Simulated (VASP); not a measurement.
# NiAgO2 (P1) in VASP: reference runs

How does NiAgO2 come out in PBE? The cell is run as given.

Everything below comes from runs of VASP 6.6.1. Logs are shortened: lines on timing, memory, paths and dates and some standing lists are left out, and cuts for length are marked.

## Step 1: The cell of the first run

The typed cell holds 8 atoms: a = 2.999 Å, b = 2.999 Å, c = 12.315 Å, α = 90.00°, β = 90.00°, γ = 120.00°.

The cell is a database's computed one.

## Step 2: Single point, PBE, collinear spin, ferromagnetic start (all O atoms moved 0.04 Å in one direction)

INCAR reads:

```
SYSTEM = NiAgO2
PREC     = Accurate       ! precision mode
ENCUT    = 520            ! plane-wave cutoff, eV
EDIFF    = 1E-7           ! SCF threshold, eV
ISMEAR   = -1             ! smearing method
SIGMA    = 0.05           ! smearing width, eV
LREAL    = .False.        ! projectors in reciprocal space
LASPH    = .True.         ! aspherical terms in the spheres
NELM     = 120            ! most SCF steps
ALGO     = Normal         ! electronic algorithm
ISIF     = 2              ! what is computed and relaxed
LWAVE    = .False.        ! write WAVECAR
LCHARG   = .False.        ! write CHGCAR
ISPIN    = 2              ! spin polarisation
MAGMOM   = 1 1 0 0 0 0 0 0 ! initial moments
LORBIT   = 11             ! projections on sites
LMAXMIX  = 4              ! l up to which the mixer works
GGA      = PE             ! functional
NBANDS   = 47             ! bands
```

KPOINTS reads:

```
regular mesh
0
Gamma
  10 10 3
  0 0 0
```

POSCAR reads:

```
NiAgO2
1.0
    2.9991629700      0.0000000000      0.0000000000
   -1.4995814900      2.5973513300      0.0000000000
    0.0000000000      0.0000000000     12.3151270000
Ni Ag O
2 2 4
Direct
    0.0074322600      0.0052408700      0.5002060100
    0.0074322600      0.0052408700      0.0002060100
    0.6740989300      0.3385742000      0.7502060100
    0.3407655900      0.6719075400      0.2502060100
    0.3259010700      0.6614258000      0.4178559900
    0.6592344100      0.3280924600      0.9178559900
    0.6592344100      0.3280924600      0.5817319900
    0.3259010700      0.6614258000      0.0817319900
```

Potentials or basis: VASP PAW PBE potentials, release 64 (Ni, Ag, O).

The run is started by

```sh
$ cat potpaw_PBE.64/Ni/POTCAR potpaw_PBE.64/Ag/POTCAR potpaw_PBE.64/O/POTCAR > POTCAR
$ mpirun -np 1 vasp_std > vasp.out
```

OUTCAR:

```text
SYSTEM = NiAgO2
   PREC = Accurate
   ENCUT = 520
   EDIFF = 1E-7
   ISMEAR = -1
   LREAL = .False.
   LASPH = .True.
   NELM = 120
   ISIF = 2
   ISPIN = 2
   LORBIT = 11
   GGA = PE

 ion  position               nearest neighbor table
   1  0.007  0.005  0.500-   7 1.97   5 1.98   5 2.00   7 2.01   7 2.03   5 2.04
   2  0.007  0.005  0.000-   6 1.97   8 1.98   8 1.99   6 2.02   6 2.03   8 2.04
   3  0.674  0.339  0.750-   6 2.07   7 2.08
   4  0.341  0.672  0.250-   5 2.07   8 2.08
   5  0.326  0.661  0.418-   1 1.98   1 2.00   1 2.04   4 2.07
   6  0.659  0.328  0.918-   2 1.97   2 2.02   2 2.03   3 2.07
   7  0.659  0.328  0.582-   1 1.97   1 2.01   1 2.03   3 2.08
   8  0.326  0.661  0.082-   2 1.98   2 1.99   2 2.04   4 2.08

  LATTYP: Found a hexagonal cell.
 ALAT       =     2.9991629700
 C/A-ratio  =     4.1061880008

  Lattice vectors:

 A1 = (   2.9991629700,   0.0000000000,   0.0000000000)
 A2 = (  -1.4995814900,   2.5973513300,   0.0000000000)
 A3 = (   0.0000000000,   0.0000000000,  12.3151270000)

Analysis of symmetry for initial positions (statically):
=====================================================================
 Subroutine PRICEL returns:
 Original cell was already a primitive cell.

 Routine SETGRP: Setting up the symmetry group for a
 hexagonal supercell.

 Subroutine GETGRP returns: Found  1 space group operations
 (whereof  1 operations were pure point group operations)
 out of a pool of 24 trial point group operations.

The static configuration has the point symmetry C_1 .

Analysis of symmetry for dynamics (positions and initial velocities):
=====================================================================
 Subroutine PRICEL returns:
 Original cell was already a primitive cell.

 Routine SETGRP: Setting up the symmetry group for a
 hexagonal supercell.

 Subroutine GETGRP returns: Found  1 space group operations
 (whereof  1 operations were pure point group operations)
 out of a pool of 24 trial point group operations.

The dynamic configuration has the point symmetry C_1 .

Analysis of structural, dynamic, and magnetic symmetry:
=====================================================================
 Subroutine PRICEL returns:
 Original cell was already a primitive cell.

 Routine SETGRP: Setting up the symmetry group for a
 hexagonal supercell.

 Subroutine GETGRP returns: Found  1 space group operations
 (whereof  1 operations were pure point group operations)
 out of a pool of 24 trial point group operations.

[... 156 lines left out ...]
  ---------------------------------------------------
  free energy    TOTEN  =       -40.83230424 eV

  energy without entropy =      -40.79757669  energy(sigma->0) =      -40.81494046

 E-fermi :   5.6899     XC(G=0): -11.4963

 val. band max:        5.6898706534   @ k =  -0.1000  -0.1000   0.3333
 cond. band min:       5.6900554031   @ k =   0.1000   0.1000   0.3333
 fundamental gap:      0.0001847497
 Fermi energy:         5.6899168004

 spin component 1

 k-point     1 :       0.0000    0.0000    0.0000
  band No.  band energies     occupation
      1     -13.8656      1.00000
      2     -13.7467      1.00000
      3     -12.6278      1.00000
      4     -12.4488      1.00000
      5      -1.7963      1.00000
      6      -0.5896      1.00000
[... 1141 lines left out ...]
     44      17.2649      0.00000
     45      17.5058      0.00000

 [... further k-points ...]

 spin component 2

 k-point     1 :       0.0000    0.0000    0.0000
  band No.  band energies     occupation
      1     -13.7484      1.00000
      2     -13.6274      1.00000
      3     -12.5098      1.00000
      4     -12.3276      1.00000
      5      -1.6806      1.00000
      6      -0.4349      1.00000
[... 1141 lines left out ...]
     44      17.3375      0.00000
     45      17.5772      0.00000

 [... further k-points ...]

 [bands above 45 left out]

------------------------ aborting loop because EDIFF is reached ----------------------------------------

  FORCE on cell =-STRESS in cart. coord.  units (eV):
  Direction    XX          YY          ZZ          XY          YZ          ZX
  --------------------------------------------------------------------------------------
  -------------------------------------------------------------------------------------
  Total       -2.9036579     -2.9053662     -0.9701761      0.0125014      0.0025103      0.0026216
  in kB      -48.4938179    -48.5223474    -16.2028531      0.2087847      0.0419240      0.0437827
  external PRESSURE =     -37.7396728 kB  Pullay stress =       0.0000000 kB

 VOLUME and BASIS-vectors are now :
 -----------------------------------------------------------------------------
  energy-cutoff  :      520.00
  volume of cell :       95.93
      direct lattice vectors                 reciprocal lattice vectors
     2.999162970  0.000000000  0.000000000     0.333426363  0.192503800  0.000000000
    -1.499581490  2.597351330  0.000000000     0.000000000  0.385007599  0.000000000
     0.000000000  0.000000000 12.315127000     0.000000000  0.000000000  0.081200949

 POSITION                                       TOTAL-FORCE (eV/Angst)
 -----------------------------------------------------------------------------------
      0.01443      0.01361      6.16010        -0.409263     -0.385526     -0.066984
      0.01443      0.01361      0.00254        -0.408278     -0.385462     -0.065072
      1.51401      0.87940      9.23888        -0.067995     -0.062821     -0.079971
      0.01443      1.74518      3.08132        -0.064959     -0.062647     -0.079982
     -0.01443      1.71796      5.14595         0.223494      0.220394      0.833641
      1.48515      0.85217     11.30351         0.245237      0.221685      0.832598
      1.48515      0.85217      7.16410         0.252246      0.227863     -0.686618
     -0.01443      1.71796      1.00654         0.229518      0.226514     -0.687610
 -----------------------------------------------------------------------------------
    total drift:                                0.000679      0.000842     -0.000330

  FREE ENERGIE OF THE ION-ELECTRON SYSTEM (eV)
  ---------------------------------------------------
  free  energy   TOTEN  =       -40.8323042384 eV

  energy  without entropy=      -40.7975766856  energy(sigma->0) =      -40.81494046

 total charge

# of ion       s       p       d       tot
------------------------------------------
    1        0.388   0.520   8.162   9.070
    2        0.388   0.520   8.162   9.070
    3        0.404   0.275   9.148   9.827
    4        0.404   0.275   9.148   9.827
    5        1.572   3.353   0.000   4.925
    6        1.572   3.353   0.000   4.925
    7        1.572   3.353   0.000   4.925
    8        1.572   3.353   0.000   4.925
--------------------------------------------------
tot          7.871  15.002  34.620  57.493

 magnetization (x)

# of ion       s       p       d       tot
------------------------------------------
    1       -0.000   0.003   0.790   0.793
    2       -0.000   0.003   0.790   0.792
    3        0.007   0.011  -0.011   0.007
    4        0.007   0.011  -0.011   0.007
    5        0.012   0.051   0.000   0.064
    6        0.012   0.051   0.000   0.064
    7        0.013   0.052   0.000   0.064
    8        0.013   0.052   0.000   0.064
--------------------------------------------------
tot          0.064   0.234   1.557   1.855
```

OSZICAR:

```text
N       E                     dE             d eps       ncg     rms          rms(c)
DAV:   1     0.665870184253E+03    0.66587E+03   -0.31038E+04 28584   0.160E+03
DAV:   2     0.283908214749E+02   -0.63748E+03   -0.57932E+03 30133   0.410E+02
[... 14 lines left out ...]
DAV:  17    -0.408323065298E+02    0.10398E-04   -0.79425E-05 44092   0.107E-01    0.274E-02
DAV:  18    -0.408323052633E+02    0.12665E-05   -0.11028E-05 38541   0.390E-02    0.170E-02
DAV:  19    -0.408323044160E+02    0.84729E-06   -0.39420E-06 38791   0.266E-02    0.749E-03
DAV:  20    -0.408323043485E+02    0.67503E-07   -0.22641E-06 44433   0.166E-02    0.357E-03
DAV:  21    -0.408323042448E+02    0.10373E-06   -0.31183E-07 19415   0.796E-03    0.172E-03
DAV:  22    -0.408323042384E+02    0.63565E-08   -0.11011E-07 18362   0.402E-03
   1 F= -.40832304E+02 E0= -.40814940E+02  d E =-.347276E-01  mag=     1.9559
```

Wall time 49 min (1 thread of AMD EPYC 7R43 (Zen 3), shared host); peak memory 0.94 GiB.

Results:

| Property | Result |
| --- | --- |
| Free energy | -40.8323 eV |
| Pressure | -3.8 GPa |
| Largest force | 0.896 eV/Å |
| Band gap on the k mesh | none (metal or under the smearing width) |
| Net moment | 1.96 μB per cell |
| Site moments | Ni +0.79; Ag +0.01; O +0.06 μB |
| Valence electrons inside the program's atomic spheres | Ni 9.07; Ag 9.83; O 4.92 |

Forces in eV/Å, atoms in the order of the input:
```
Ni  -0.409 -0.386 -0.067
Ni  -0.408 -0.385 -0.065
Ag  -0.068 -0.063 -0.080
Ag  -0.065 -0.063 -0.080
O    0.223  0.220  0.834
O    0.245  0.222  0.833
O    0.252  0.228 -0.687
O    0.230  0.227 -0.688
```

Stress tensor (GPa, compression positive):
```
-4.85  0.02  0.00
 0.02 -4.85  0.00
 0.00  0.00 -1.62
```

Levels at points of the mesh, in eV from the Fermi level:
Spin up:
```tsv
k point	band 30	band 31	band 32	band 33	band 34	band 35	band 36	band 37	band 38	band 39
(0.00, 0.00, 0.00)	-1.62	-1.58	-1.39	0.41	0.42	0.62	0.63	1.33	2.73	4.36
(0.50, 0.00, 0.00)	-1.60	-1.54	-0.98	-0.23	0.26	0.30	0.54	2.62	2.71	6.17
(0.00, 0.50, 0.00)	-1.59	-1.54	-0.98	-0.24	0.26	0.30	0.54	2.62	2.71	6.17
(0.50, 0.50, 0.00)	-1.59	-1.54	-0.99	-0.24	0.26	0.29	0.54	2.62	2.71	6.17
```
Spin down:
```
           k point  band 29  band 30  band 31  band 32  band 33  band 34  band 35  band 36
(0.00, 0.00, 0.00)    -1.46    -1.44    -1.40    -0.96     1.32     1.33     1.41     1.49
(0.50, 0.00, 0.00)    -1.30    -1.16    -0.98    -0.91     0.85     0.97     1.24     1.42
(0.00, 0.50, 0.00)    -1.29    -1.15    -0.97    -0.92     0.85     0.97     1.24     1.41
(0.50, 0.50, 0.00)    -1.29    -1.15    -0.96    -0.94     0.84     0.97     1.23     1.41
```

Caveat: semilocal functionals often make such compounds metallic where correlation or magnetic order opens a gap, which also shifts bond lengths.
